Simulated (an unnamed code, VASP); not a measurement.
# Cross-check of GaN between VASP and the unnamed code, part 3 of 3

Aim: how closely do two programs agree when they are given the same cell, functional and k mesh? The cell is taken from a series of VASP runs on this material, whose earlier steps may have relaxed, scaled or displaced it; both programs get it as it stands.

VASP 6.6.1 and the unnamed code.

So far: The starting structure; the unnamed code: zone-centre phonons, LDA; VASP: zone-centre phonons, LDA.

## 3. VASP: zone-centre phonons, LDA (continued)

Level of this step: LDA; plane waves and PAW (Ga_d, N) (VASP).

Numbers of over 12 decimals in the logs are rounded to 6 here.

From OUTCAR (step 3):

```text
ion  position               nearest neighbor table
   1  0.000  0.000  0.000-   2 2.14   2 2.14   2 2.14   2 2.14   2 2.14   2 2.14
   2  0.500  0.500  0.500-   1 2.14   1 2.14   1 2.14   1 2.14   1 2.14   1 2.14

  LATTYP: Found a face centered cubic cell.
 ALAT       =     4.2704700000

 Subroutine GETGRP returns: Found 48 space group operations
 (whereof 48 operations were pure point group operations)

The static configuration has the point symmetry O_h .

 Found    145 irreducible k-points:

   k-points           NKPTS =    145   k-points in BZ     NKDIM =    145   number of bands    NBANDS=     15

   dimension x,y,z NGX =    24 NGY =   24 NGZ =   24
   dimension x,y,z NGXF=    48 NGYF=   48 NGZF=   48

   ENCUT  =  520.0 eV  38.22 Ry    6.18 a.u.   5.61  5.61  5.61*2*pi/ulx,y,z

   NELECT =      18.0000    total number of electrons

 k-points in reciprocal lattice and weights: Automatic mesh
   0.00000000  0.00000000  0.00000000       0.000
   0.06250000  0.00000000  0.00000000       0.002
   0.12500000  0.00000000  0.00000000       0.002
   0.18750000  0.00000000  0.00000000       0.002
   0.25000000  0.00000000  0.00000000       0.002
   0.31250000  0.00000000  0.00000000       0.002
   0.37500000  0.00000000  0.00000000       0.002
   0.43750000  0.00000000  0.00000000       0.002
   0.50000000  0.00000000  0.00000000       0.001
[...]
-0.31250000  0.50000000  0.18750000       0.003
  -0.25000000  0.50000000  0.25000000       0.001

 average (electrostatic) potential at core
       1 -63.2800       2 -59.9021

  Total       -1.5273618     -1.5273618     -1.5273618      0.0000000      0.0000000     -0.0000000
  in kB     -125.6855860   -125.6855860   -125.6855860      0.0000000      0.0000000     -0.0000000
  external PRESSURE =    -125.6855860 kB  Pullay stress =       0.0000000 kB

  energy-cutoff  :      520.00
  volume of cell :       19.47
      direct lattice vectors                 reciprocal lattice vectors
     0.000000000  2.135235000  2.135235000    -0.234166263  0.234166263  0.234166263
     2.135235000  0.000000000  2.135235000     0.234166263 -0.234166263  0.234166263
     2.135235000  2.135235000  0.000000000     0.234166263  0.234166263 -0.234166263

 POSITION                                       TOTAL-FORCE (eV/Angst)
 -----------------------------------------------------------------------------------
      0.00000      0.00000      0.00000        -0.000000     -0.000000      0.000000
      2.13524      2.13524      2.13524         0.000000      0.000000     -0.000000
 -----------------------------------------------------------------------------------
    total drift:                                0.000000     -0.000000     -0.000000

 MACROSCOPIC STATIC DIELECTRIC TENSOR (including local field effects in DFT)
 ------------------------------------------------------
           8.564735    -0.000000     0.000000
          -0.000000     8.564735     0.000000
          -0.000000    -0.000000     8.564735
 ------------------------------------------------------

 PIEZOELECTRIC TENSOR (including local field effects)  for field in x, y, z        (C/m^2)
          XX          YY          ZZ          XY          YZ          ZX
  --------------------------------------------------------------------------------
  x     0.00000     0.00000     0.00000     0.00000     0.00000     0.00000
  y     0.00000     0.00000     0.00000     0.00000     0.00000     0.00000
  z     0.00000     0.00000     0.00000     0.00000     0.00000     0.00000

 BORN EFFECTIVE CHARGES (including local field effects) (in |e|, cummulative output)
 ---------------------------------------------------------------------------------
 ion    1
    1     3.61416     0.00000    -0.00000
    2     0.00000     3.61416    -0.00000
    3    -0.00000    -0.00000     3.61416
 ion    2
    1    -3.61416    -0.00000     0.00000
    2    -0.00000    -3.61416     0.00000
    3     0.00000     0.00000    -3.61416

 Eigenvectors and eigenvalues of the dynamical matrix
 ----------------------------------------------------

   1 f  =    5.144079 THz    32.321200 2PiTHz  171.587997 cm-1    21.274191 meV
             X         Y         Z           dx          dy          dz
      0.000000  0.000000  0.000000    -0.388817   -0.135733   -0.000000
      2.135235  2.135235  2.135235     0.860345    0.300339   -0.000000

   2 f  =    5.144079 THz    32.321200 2PiTHz  171.587997 cm-1    21.274191 meV
             X         Y         Z           dx          dy          dz
      0.000000  0.000000  0.000000     0.000000    0.000000   -0.411828
      2.135235  2.135235  2.135235     0.000000    0.000000    0.911262

   3 f  =    5.144079 THz    32.321200 2PiTHz  171.587997 cm-1    21.274191 meV
             X         Y         Z           dx          dy          dz
      0.000000  0.000000  0.000000    -0.135733    0.388817    0.000000
      2.135235  2.135235  2.135235     0.300339   -0.860345    0.000000

   4 f/i=    0.016317 THz     0.102525 2PiTHz    0.544290 cm-1     0.067483 meV
             X         Y         Z           dx          dy          dz
      0.000000  0.000000  0.000000     0.023165   -0.048900    0.909654
      2.135235  2.135235  2.135235     0.010469   -0.022099    0.411101

   5 f/i=    0.016317 THz     0.102525 2PiTHz    0.544290 cm-1     0.067483 meV
             X         Y         Z           dx          dy          dz
      0.000000  0.000000  0.000000     0.903565    0.116995   -0.016720
      2.135235  2.135235  2.135235     0.408350    0.052874   -0.007556

   6 f/i=    0.016317 THz     0.102525 2PiTHz    0.544290 cm-1     0.067483 meV
             X         Y         Z           dx          dy          dz
      0.000000  0.000000  0.000000    -0.115891    0.902396    0.051461
      2.135235  2.135235  2.135235    -0.052375    0.407821    0.023257

 MACROSCOPIC STATIC DIELECTRIC TENSOR IONIC CONTRIBUTION
 ------------------------------------------------------
          95.621254    -0.000000     0.000000
          -0.000000    95.621254    -0.000000
           0.000000    -0.000000    95.621254
 ------------------------------------------------------

 ELASTIC MODULI CONTR FROM IONIC RELAXATION (kBar)
 Direction    XX          YY          ZZ          XY          YZ          ZX
 --------------------------------------------------------------------------------
 XX           0.0000      0.0000      0.0000      0.0000      0.0000      0.0000
 YY           0.0000      0.0000      0.0000      0.0000      0.0000      0.0000
 ZZ           0.0000      0.0000      0.0000      0.0000      0.0000      0.0000
 XY           0.0000      0.0000      0.0000      0.0000      0.0000      0.0000
 YZ           0.0000      0.0000      0.0000      0.0000      0.0000      0.0000
 ZX           0.0000      0.0000      0.0000      0.0000      0.0000      0.0000
 --------------------------------------------------------------------------------

 PIEZOELECTRIC TENSOR IONIC CONTR  for field in x, y, z        (C/m^2)
          XX          YY          ZZ          XY          YZ          ZX
  --------------------------------------------------------------------------------
  x     0.00000     0.00000     0.00000     0.00000     0.00000     0.00000
  y     0.00000     0.00000     0.00000     0.00000     0.00000     0.00000
  z     0.00000     0.00000     0.00000     0.00000     0.00000     0.00000
```

The gap is read on the k-mesh alone, so it is an upper bound where the band edges lie off the mesh. Energies printed during the response cycles are not total energies of the cell. The dielectric response converges more slowly with the mesh than energies do, so tensor and charges may still move on a finer one.

## 4. Side by side

Known differences besides the potentials themselves: the two LDA forms differ slightly; the cutoff is 420 eV in the unnamed code and 520 eV in VASP; VASP's log shows a relativistic correction to its local exchange, the unnamed code's none. Total energies have different zeros and are not compared.

Compared:

```csv
quantity,unnamed code,VASP,difference
ε∞ xx,8.73,8.56,+1.91 %
ε∞ yy,8.73,8.56,+1.91 %
ε∞ zz,8.73,8.56,+1.91 %
Born charge of Ga1 (mean of the diagonal) (e),3.65,3.61,+0.04
Born charge of N2 (mean of the diagonal) (e),-3.65,-3.61,-0.04
optical mode 1 to 3 (cm⁻¹),153.9,171.6,-10.28 %
```

Modes are paired by rising frequency and degeneracy, not by their patterns, so a pair may still set unlike modes beside each other.

## 5. Other set-ups

Further runs change the set-up of one program: the unnamed code's method, potentials or start, or VASP's data sets, cutoff or form of LDA. The table gives the unnamed code less VASP for each quantity, since a change that brings one quantity closer may part another.

```csv
run,ε∞ xx (%),ε∞ yy (%),ε∞ zz (%),optical mode 1 to 3 (%),Born charge of Ga1 (mean of the diagonal) (e),Born charge of N2 (mean of the diagonal) (e)
as above,1.9,1.9,1.9,-10,0.038,-0.038
cores kept as stored,1.9,1.9,1.9,-9.2,0.038,-0.038
The unnamed code's all-electron LAPW method,,,,-9.5,,
The unnamed code's larger PAW set (cutoff 1300 eV),2.1,2.1,2.1,-9.4,0.041,-0.041
norm-conserving potentials (cutoff 1143 eV),3.0,3.0,3.0,-18,0.085,-0.085
```

Wall times of the further runs, in the table's order: the unnamed code 77 s, the unnamed code 80 s, the unnamed code 4.5 min and the unnamed code 1.9 min, on 4 threads of Arm Neoverse N1, shared host.

## 6. Summary of results

```json
{
  "r.m.s. difference of the optical zone-centre modes, each program's sorted by frequency (zone-centre phonons, LDA)": "18 cm⁻¹",
  "difference in optical mode 1 to 3 (zone-centre phonons, LDA)": "-10.3 %"
}
```

In words: The r.m.s. difference of the optical zone-centre modes, each program's sorted by frequency is 18 cm⁻¹ (zone-centre phonons, LDA). Among the rows given in per cent, the largest difference of the zone-centre phonons, LDA pair is in optical mode 1 to 3, -10.3 %. Zone-centre phonons, LDA, norm-conserving potentials (cutoff 1143 eV): the difference in ε∞ xx goes from 1.9 to 3.0 %; the difference in ε∞ yy goes from 1.9 to 3.0 %; the difference in ε∞ zz goes from 1.9 to 3.0 %; the difference in optical mode 1 to 3 goes from -10 to -18 %; the difference in Born charge of Ga1 (mean of the diagonal) goes from 0.038 to 0.085 e; the difference in Born charge of N2 (mean of the diagonal) goes from -0.038 to -0.085 e. How closely two codes agree says nothing of how well the functional describes the real material.

[Lines on the potential files, build, host, timing and source positions are cut from VASP's logs without a mark.]

[Logs are printed without paths, hosts, clocks, repeated set-up lines and the standing remarks that a program may print on its own settings, such as how far it seeks lower states.]

[Hosts, paths, dates, database ids (printed as entryN), source tags and the programs' standing remarks are cut or masked in the printed files.]
